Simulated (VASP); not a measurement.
# Ni3GeC (Pm-3m) in VASP: reference runs

How does Ni3GeC come out in PBE? The cell is run as given and disturbed.

All numbers are computed with VASP 6.6.1; they aren't measurements. Logs are shortened: lines on timing, memory, paths and dates and some standing lists are left out, and cuts for length are marked.

**1. The structure**

It takes space group Pm-3m (No. 221, cubic). Conventional cell: a = 3.809 Å, b = 3.809 Å, c = 3.809 Å, α = 90.00°, β = 90.00°, γ = 90.00°. Ge (site symmetry m-3m) is surrounded by 12 Ni at 2.69 Å. Ni (site symmetry 4/mmm) is surrounded by 2 C at 1.90 Å. C (site symmetry m-3m) has 6 Ni at 1.90 Å as nearest neighbours.

The cell comes from a database or a generator and needn't be the stable form of this composition.

**2. Single point, PBE, collinear spin, ferromagnetic start**

File INCAR:

```
SYSTEM = Ni3GeC
PREC     = Accurate       ! precision mode
ENCUT    = 520            ! plane-wave cutoff, eV
EDIFF    = 1E-7           ! SCF threshold, eV
ISMEAR   = -1             ! smearing method
SIGMA    = 0.05           ! smearing width, eV
LREAL    = .FALSE.        ! projectors in reciprocal space
LASPH    = .TRUE.         ! aspherical terms in the spheres
NELM     = 120            ! most SCF steps
ALGO     = Normal         ! electronic algorithm
ISIF     = 2              ! what is computed and relaxed
LWAVE    = .FALSE.        ! write WAVECAR
LCHARG   = .FALSE.        ! write CHGCAR
ISPIN    = 2              ! spin polarisation
MAGMOM   = 0 1 1 1 0      ! initial moments
LORBIT   = 11             ! projections on sites
LMAXMIX  = 4              ! l up to which the mixer works
GGA      = PE             ! functional
NBANDS   = 36             ! bands
```

File KPOINTS:

```
Automatic mesh
0
G
  7 7 7
  0 0 0
```

File POSCAR:

```
Ni3GeC
1.0
    3.8087090000      0.0000000000      0.0000000000
    0.0000000000      3.8087090000      0.0000000000
    0.0000000000      0.0000000000      3.8087090000
Ge Ni C
1 3 1
Direct
    0.0000000000      0.0000000000      0.0000000000
    0.5000000000      0.0000000000      0.5000000000
    0.5000000000      0.5000000000      0.0000000000
    0.0000000000      0.5000000000      0.5000000000
    0.5000000000      0.5000000000      0.5000000000
```

Potentials or basis: VASP PAW PBE potentials, release 64 (Ge_d, Ni, C).

Launch:

```sh
cat potpaw_PBE.64/Ge_d/POTCAR potpaw_PBE.64/Ni/POTCAR potpaw_PBE.64/C/POTCAR > POTCAR
mpirun -np 1 vasp_std > vasp.out
```

OUTCAR:

```text
SYSTEM = Ni3GeC
   PREC = Accurate
   ENCUT = 520
   EDIFF = 1E-7
   ISMEAR = -1
   LREAL = .FALSE.
   LASPH = .TRUE.
   NELM = 120
   ISIF = 2
   ISPIN = 2
   LORBIT = 11
   GGA = PE

 ion  position               nearest neighbor table
   1  0.000  0.000  0.000-   2 2.69   3 2.69   4 2.69   2 2.69   4 2.69   3 2.69   4 2.69   4 2.69
                             2 2.69   3 2.69   2 2.69   3 2.69
   2  0.500  0.000  0.500-   5 1.90   5 1.90   4 2.69   1 2.69   1 2.69   3 2.69   3 2.69   4 2.69
                             3 2.69   3 2.69   1 2.69   4 2.69   1 2.69   4 2.69
   3  0.500  0.500  0.000-   5 1.90   5 1.90   4 2.69   1 2.69   2 2.69   4 2.69   2 2.69   1 2.69
                             2 2.69   2 2.69   1 2.69   4 2.69   4 2.69   1 2.69
   4  0.000  0.500  0.500-   5 1.90   5 1.90   3 2.69   1 2.69   1 2.69   3 2.69   1 2.69   2 2.69
                             1 2.69   2 2.69   3 2.69   2 2.69   3 2.69   2 2.69
   5  0.500  0.500  0.500-   2 1.90   3 1.90   4 1.90   3 1.90   2 1.90   4 1.90

  LATTYP: Found a simple cubic cell.
 ALAT       =     3.8087090000

  Lattice vectors:

 A1 = (   3.8087090000,   0.0000000000,   0.0000000000)
 A2 = (   0.0000000000,   3.8087090000,   0.0000000000)
 A3 = (   0.0000000000,   0.0000000000,   3.8087090000)

Analysis of symmetry for initial positions (statically):
=====================================================================
 Subroutine PRICEL returns:
 Original cell was already a primitive cell.

 Routine SETGRP: Setting up the symmetry group for a
 simple cubic supercell.

 Subroutine GETGRP returns: Found 48 space group operations
 (whereof 48 operations were pure point group operations)
 out of a pool of 48 trial point group operations.

The static configuration has the point symmetry O_h .

Analysis of symmetry for dynamics (positions and initial velocities):
=====================================================================
 Subroutine PRICEL returns:
 Original cell was already a primitive cell.

 Routine SETGRP: Setting up the symmetry group for a
 simple cubic supercell.

 Subroutine GETGRP returns: Found 48 space group operations
 (whereof 48 operations were pure point group operations)
 out of a pool of 48 trial point group operations.

The dynamic configuration has the point symmetry O_h .

Analysis of structural, dynamic, and magnetic symmetry:
=====================================================================
 Subroutine PRICEL returns:
 Original cell was already a primitive cell.

 Routine SETGRP: Setting up the symmetry group for a
 simple cubic supercell.

 Subroutine GETGRP returns: Found 48 space group operations
 (whereof 48 operations were pure point group operations)
 out of a pool of 48 trial point group operations.

The overall configuration has the point symmetry O_h .

 Subroutine INISYM returns: Found 48 space group operations
 (whereof 48 operations are pure point group operations),
 and found     1 'primitive' translations

----------------------------------------------------------------------------------------

                                     Primitive cell

  volume of cell :      55.2501

  direct lattice vectors                    reciprocal lattice vectors
     3.808709000  0.000000000  0.000000000     0.262556157  0.000000000  0.000000000
     0.000000000  3.808709000  0.000000000     0.000000000  0.262556157  0.000000000
     0.000000000  0.000000000  3.808709000     0.000000000  0.000000000  0.262556157

  length of vectors
     3.808709000  3.808709000  3.808709000     0.262556157  0.262556157  0.262556157

  position of ions in fractional coordinates (direct lattice)
     0.000000000  0.000000000  0.000000000
     0.500000000  0.000000000  0.500000000
     0.500000000  0.500000000  0.000000000
     0.000000000  0.500000000  0.500000000
     0.500000000  0.500000000  0.500000000

  ion indices of the primitive-cell ions
   primitive index   ion index
                 1           1
                 2           2
                 3           3
                 4           4
                 5           5

----------------------------------------------------------------------------------------

 KPOINTS: Automatic mesh

[... 28 lines left out ...]
  0.142857  0.142857  0.000000     12.000000
  0.285714  0.142857  0.000000     24.000000
[... 12 lines left out ...]
  0.428571  0.428571  0.285714     24.000000
  0.428571  0.428571  0.428571      8.000000
   k-points           NKPTS =     20   k-points in BZ     NKDIM =     20   number of bands    NBANDS=     36
   number of dos      NEDOS =    301   number of ions     NIONS =      5
   total plane-waves  NPLWV =  21952
   dimension x,y,z NGX =    28 NGY =   28 NGZ =   28
   dimension x,y,z NGXF=    56 NGYF=   56 NGZF=   56
   ions per type =               1   3   1
   NGX,Y,Z   is equivalent  to a cutoff of  12.22, 12.22, 12.22 a.u.
   NGXF,Y,Z  is equivalent  to a cutoff of  24.44, 24.44, 24.44 a.u.
 SYSTEM =  Ni3GeC
   PREC   = accura    normal or accurate (medium, high low for compatibility)
   ISTART =      0    job   : 0-new  1-cont  2-samecut
   ICHARG =      2    charge: 1-file 2-atom 10-const
   ISPIN  =      2    spin polarized calculation?
   LNONCOLLINEAR =      F non collinear calculations
   LSORBIT =      F    spin-orbit coupling
   LASPH  =      T    aspherical Exc in radial PAW
   ENCUT  =  520.0 eV  38.22 Ry    6.18 a.u.   7.08  7.08  7.08*2*pi/ulx,y,z
   NELM   =    120;   NELMIN=  2; NELMDL= -5     # of ELM steps
   EDIFF  = 0.1E-06   stopping-criterion for ELM
   LREAL  =      F    real-space projection
   EDIFFG = 0.1E-05   stopping-criterion for IOM
   NSW    =      0    number of steps for IOM
   IBRION =     -1    ionic relax: 0-MD 1-quasi-New 2-CG
   NFREE  =      0    steps in history (QN), initial steepest desc. (CG)
   ISIF   =      2    stress and relaxation
   ISYM   =      2    0-nonsym 1-usesym 2-fastsym
   POTIM  = 0.5000    time-step for ionic-motion
   TEBEG  =    0.0;   TEEND  =   0.0 temperature during run
   PSTRESS=    0.0 pullay stress
   NELECT =      48.0000    total number of electrons
   NUPDOWN=      -1.0000    fix difference up-down
   EMIN   =  10.00;   EMAX   =-10.00  energy-range for DOS
   EFERMI =   0.00;   METHOD = LEGACY
   ISMEAR =    -1;   SIGMA  =   0.05  broadening in eV -4-tet -1-fermi 0-gaus
   EFERMI_NEDOS =   21; number of points for ismear=-14 and -15
   IALGO  =     38    algorithm
   IMIX   =      4    mixing-type and parameters
     AMIX     =   0.40;   BMIX     =  1.00
     AMIX_MAG =   1.60;   BMIX_MAG =  1.00
  volume/ion in A,a.u.               =      11.05        74.57
  Fermi-wavevector in a.u.,A,eV,Ry     =   1.562107  2.951954 33.200642  2.440178
  Thomas-Fermi vector in A             =   2.665074
   LORBIT       =     11    0 simple, 1 ext, 2 COOP (PROOUT), +10 PAW based schemes
   GGA     = PE    functional components
   LHFCALC =     F    Hartree Fock is set to
   AEXX    =    0.0000 exact exchange contribution
   IVDW    =     0    specifies the selected vdW correction
   LEPSILON=     F    determine dielectric tensor
   LRPA    =     F    only Hartree local field effects (RPA)
 spin polarized calculation
  energy-cutoff  :      520.00
  volume of cell :       55.25
 maximum number of plane-waves:      1503
   NGX = 15   NGY = 15   NGZ = 15

 number of electron      48.0000048 magnetization       0.0001724

 number of electron      48.0000048 magnetization      -0.0000280

 Free energy of the ion-electron system (eV)
  ---------------------------------------------------
  ext. energy  EPLUGINS =         0.00000000
  ---------------------------------------------------
  free energy    TOTEN  =       -29.74041382 eV

  energy without entropy =      -29.71214641  energy(sigma->0) =      -29.72628012

 E-fermi :   9.2429     XC(G=0): -12.8152

 val. band max:        9.2425737944   @ k =   0.4286   0.2857   0.2857
 cond. band min:       9.3546345259   @ k =   0.2857   0.1429   0.0000
 fundamental gap:      0.1120607315
 Fermi energy:         9.2428634729

 spin component 1

 k-point     1 :       0.0000    0.0000    0.0000
  band No.  band energies     occupation
      1     -15.6870      1.00000
      2     -15.6870      1.00000
      3     -15.6838      1.00000
      4     -15.6838      1.00000
      5     -15.6838      1.00000
      6      -4.8427      1.00000
[... 769 lines left out ...]
     35      22.4745      0.00000
     36      25.2896      0.00000
 Fermi energy:         9.2428634729

 spin component 2

 k-point     1 :       0.0000    0.0000    0.0000
  band No.  band energies     occupation
      1     -15.6870      1.00000
      2     -15.6870      1.00000
      3     -15.6838      1.00000
      4     -15.6838      1.00000
      5     -15.6838      1.00000
      6      -4.8427      1.00000
[... 769 lines left out ...]
     35      22.4745      0.00000
     36      25.2896      0.00000

------------------------ aborting loop because EDIFF is reached ----------------------------------------

  FORCE on cell =-STRESS in cart. coord.  units (eV):
  Direction    XX          YY          ZZ          XY          YZ          ZX
  --------------------------------------------------------------------------------------
  -------------------------------------------------------------------------------------
  Total        0.2744252      0.2744252      0.2744252      0.0000000     -0.0000000      0.0000000
  in kB        7.9579484      7.9579484      7.9579484      0.0000000     -0.0000000      0.0000000
  external PRESSURE =       7.9579484 kB  Pullay stress =       0.0000000 kB

 VOLUME and BASIS-vectors are now :
 -----------------------------------------------------------------------------
  energy-cutoff  :      520.00
  volume of cell :       55.25
      direct lattice vectors                 reciprocal lattice vectors
     3.808709000  0.000000000  0.000000000     0.262556157  0.000000000  0.000000000
     0.000000000  3.808709000  0.000000000     0.000000000  0.262556157  0.000000000
     0.000000000  0.000000000  3.808709000     0.000000000  0.000000000  0.262556157

 POSITION                                       TOTAL-FORCE (eV/Angst)
 -----------------------------------------------------------------------------------
      0.00000      0.00000      0.00000         0.000000      0.000000      0.000000
      1.90435      0.00000      1.90435         0.000000      0.000000      0.000000
      1.90435      1.90435      0.00000         0.000000      0.000000      0.000000
      0.00000      1.90435      1.90435         0.000000      0.000000      0.000000
      1.90435      1.90435      1.90435         0.000000      0.000000      0.000000
 -----------------------------------------------------------------------------------
    total drift:                                0.000000      0.000000      0.000000

  FREE ENERGIE OF THE ION-ELECTRON SYSTEM (eV)
  ---------------------------------------------------
  free  energy   TOTEN  =       -29.7404138216 eV

  energy  without entropy=      -29.7121464089  energy(sigma->0) =      -29.72628012

 total charge

# of ion       s       p       d       tot
------------------------------------------
    1        1.145   1.033  10.050  12.228
    2        0.436   0.570   8.474   9.480
    3        0.436   0.570   8.474   9.480
    4        0.436   0.570   8.474   9.480
    5        0.880   1.533   0.000   2.413
--------------------------------------------------
tot          3.334   4.276  35.471  43.081

 magnetization (x)

# of ion       s       p       d       tot
------------------------------------------
    1       -0.000  -0.000  -0.000  -0.000
    2       -0.000   0.000  -0.000  -0.000
    3       -0.000   0.000  -0.000  -0.000
    4       -0.000   0.000  -0.000  -0.000
    5        0.000  -0.000   0.000  -0.000
--------------------------------------------------
tot         -0.000  -0.000  -0.000  -0.000
```

It took 92 s on 1 thread of AMD EPYC 7R43 (Zen 3), shared host; peak memory 0.17 GiB.

What came out:

| Quantity | Value |
| --- | --- |
| Free energy | -29.7404 eV |
| Pressure | 0.8 GPa |
| Band gap on the k mesh | none (metal or under the smearing width) |
| Net moment | 0.00 μB per cell |
| Valence electrons inside the program's atomic spheres | Ge 12.23; Ni 9.48; C 2.41 |

**3. Single point, PBE, collinear spin, ferromagnetic start (atoms moved at random, drawn with an rms of 0.05 Å)**

File INCAR:

```
SYSTEM = Ni3GeC
PREC = Accurate
ENCUT = 520
EDIFF = 1E-7
ISMEAR = -1
SIGMA = 0.05
LREAL = .FALSE.
LASPH = .TRUE.
NELM = 120
ALGO = Normal
ISIF = 2
LWAVE = .FALSE.
LCHARG = .FALSE.
ISPIN = 2
MAGMOM = 0 1 1 1 0
LORBIT = 11
LMAXMIX = 4
GGA = PE
NBANDS = 36
```

KPOINTS is that of step 2.

File POSCAR:

```
Ni3GeC
1.0
    3.8087090000      0.0000000000      0.0000000000
    0.0000000000      3.8087090000      0.0000000000
    0.0000000000      0.0000000000      3.8087090000
Ge Ni C
1 3 1
Direct
    0.0129490000      0.0007660000     -0.0078580000
    0.5041040000      0.0004390000      0.4961720000
    0.4868360000      0.5068280000      0.0046200000
   -0.0000930000      0.4917080000      0.4915620000
    0.4964950000      0.4907370000      0.5067030000
```

Potentials or basis: VASP PAW PBE potentials, release 64 (Ge_d, Ni, C).

Launch:

```sh
cat potpaw_PBE.64/Ge_d/POTCAR potpaw_PBE.64/Ni/POTCAR potpaw_PBE.64/C/POTCAR > POTCAR
mpirun -np 1 vasp_std > vasp.out
```

OUTCAR:

```text
SYSTEM = Ni3GeC
   PREC = Accurate
   ENCUT = 520
   EDIFF = 1E-7
   ISMEAR = -1
   LREAL = .FALSE.
   LASPH = .TRUE.
   NELM = 120
   ISIF = 2
   ISPIN = 2
   LORBIT = 11
   GGA = PE

 ion  position               nearest neighbor table
   1  0.013  0.001  0.992-   3 2.61   3 2.64   2 2.66   4 2.67   4 2.67   2 2.68   2 2.71   4 2.72
                             4 2.72   2 2.73   3 2.75   3 2.78
   2  0.504  0.000  0.496-   5 1.87   5 1.94   3 2.65   4 2.66   1 2.66   1 2.68   4 2.68   3 2.69
                             3 2.70   4 2.71   1 2.71   1 2.73   4 2.73   3 2.73
   3  0.487  0.507  0.005-   5 1.90   5 1.91   1 2.61   4 2.62   1 2.64   2 2.65   2 2.69   4 2.69
                             4 2.69   2 2.70   2 2.73   1 2.75   4 2.76   1 2.78
   4  1.000  0.492  0.492-   5 1.89   5 1.92   3 2.62   2 2.66   1 2.67   1 2.67   2 2.68   3 2.69
                             3 2.69   2 2.71   1 2.72   1 2.72   2 2.73   3 2.76
   5  0.496  0.491  0.507-   2 1.87   4 1.89   3 1.90   3 1.91   4 1.92   2 1.94

  LATTYP: Found a simple cubic cell.
 ALAT       =     3.8087090000

  Lattice vectors:

 A1 = (   3.8087090000,   0.0000000000,   0.0000000000)
 A2 = (   0.0000000000,   3.8087090000,   0.0000000000)
[... 2091 lines left out ...]
  Total        0.3519389      0.4203692      0.2989160     -0.0013163      0.0568922     -0.0629663
  in kB       10.2057386     12.1901222      8.6681491     -0.0381705      1.6497937     -1.8259357
  external PRESSURE =      10.3546700 kB  Pullay stress =       0.0000000 kB

 VOLUME and BASIS-vectors are now :
 -----------------------------------------------------------------------------
  energy-cutoff  :      520.00
  volume of cell :       55.25
      direct lattice vectors                 reciprocal lattice vectors
     3.808709000  0.000000000  0.000000000     0.262556157  0.000000000  0.000000000
     0.000000000  3.808709000  0.000000000     0.000000000  0.262556157  0.000000000
     0.000000000  0.000000000  3.808709000     0.000000000  0.000000000  0.262556157

 POSITION                                       TOTAL-FORCE (eV/Angst)
 -----------------------------------------------------------------------------------
      0.04932      0.00292      3.77878        -0.177582     -0.054373      0.081967
      1.91999      0.00167      1.88977         0.119532     -0.466849      0.030721
      1.85422      1.93036      0.01760         0.025179      0.084650     -0.041575
      3.80835      1.87277      1.87222        -0.213922     -0.005460      0.007926
      1.89100      1.86907      1.92988         0.246793      0.442033     -0.079040
 -----------------------------------------------------------------------------------
    total drift:                               -0.001112     -0.000193     -0.000077

  FREE ENERGIE OF THE ION-ELECTRON SYSTEM (eV)
  ---------------------------------------------------
  free  energy   TOTEN  =       -29.7250243963 eV

  energy  without entropy=      -29.6973109070  energy(sigma->0) =      -29.71116765

 total charge

# of ion       s       p       d       tot
------------------------------------------
    1        1.145   1.036  10.051  12.232
    2        0.438   0.571   8.475   9.484
    3        0.438   0.571   8.474   9.484
    4        0.437   0.570   8.474   9.481
    5        0.880   1.533   0.000   2.413
--------------------------------------------------
tot          3.338   4.281  35.474  43.092

 magnetization (x)

# of ion       s       p       d       tot
------------------------------------------
    1       -0.000   0.000  -0.000  -0.000
    2       -0.000   0.000  -0.000  -0.000
    3       -0.000   0.000  -0.000  -0.000
    4       -0.000   0.000   0.000   0.000
    5        0.000  -0.000   0.000  -0.000
--------------------------------------------------
tot         -0.000   0.000  -0.000  -0.000
```

OSZICAR:

```text
N       E                     dE             d eps       ncg     rms          rms(c)
DAV:   1     0.378917357599E+03    0.37892E+03   -0.20687E+04 28036   0.283E+03
[... 11 lines left out ...]
DAV:  13    -0.297249855015E+02    0.13689E-02   -0.18011E-03 31172   0.142E+00    0.868E-02
DAV:  14    -0.297250171878E+02   -0.31686E-04   -0.28584E-04 29164   0.143E-01    0.439E-02
DAV:  15    -0.297250247044E+02   -0.75166E-05   -0.26287E-05 28676   0.420E-02    0.134E-02
DAV:  16    -0.297250250728E+02   -0.36839E-06   -0.26067E-06 28148   0.153E-02    0.583E-03
DAV:  17    -0.297250247662E+02    0.30666E-06   -0.20917E-07 19132   0.451E-03    0.220E-03
DAV:  18    -0.297250244140E+02    0.35211E-06   -0.48535E-08 17072   0.303E-03    0.716E-04
DAV:  19    -0.297250243963E+02    0.17728E-07   -0.53886E-08 13464   0.226E-03
   1 F= -.29725024E+02 E0= -.29711168E+02  d E =-.277135E-01  mag=     0.0000
```

It took 12 min on 1 thread of AMD EPYC 7R43 (Zen 3), shared host; peak memory 0.51 GiB.

What came out:

```
Free energy                                           : -29.7250 eV
Pressure                                              : 1.0 GPa
Largest force                                         : 0.512 eV/Å
Band gap on the k mesh                                : none (metal or under the smearing width)
Net moment                                            : 0.00 μB per cell
Valence electrons inside the program's atomic spheres : Ge 12.23; Ni 9.48; C 2.41
```

Forces on the atoms (eV/Å):
```
Ge  -0.178 -0.054  0.082
Ni   0.120 -0.467  0.031
Ni   0.025  0.085 -0.042
Ni  -0.214 -0.005  0.008
C    0.247  0.442 -0.079
```

Levels at points of the mesh, in eV from the Fermi level:
Spin up:
| k point | band 22 | band 23 | band 24 | band 25 | band 26 | band 27 |
| --- | --- | --- | --- | --- | --- | --- |
| (0.00, 0.00, 0.00) | -0.94 | -0.93 | -0.67 | 0.51 | 1.54 | 1.56 |
Spin down:
| k point | band 22 | band 23 | band 24 | band 25 | band 26 | band 27 |
| --- | --- | --- | --- | --- | --- | --- |
| (0.00, 0.00, 0.00) | -0.94 | -0.93 | -0.67 | 0.51 | 1.54 | 1.56 |
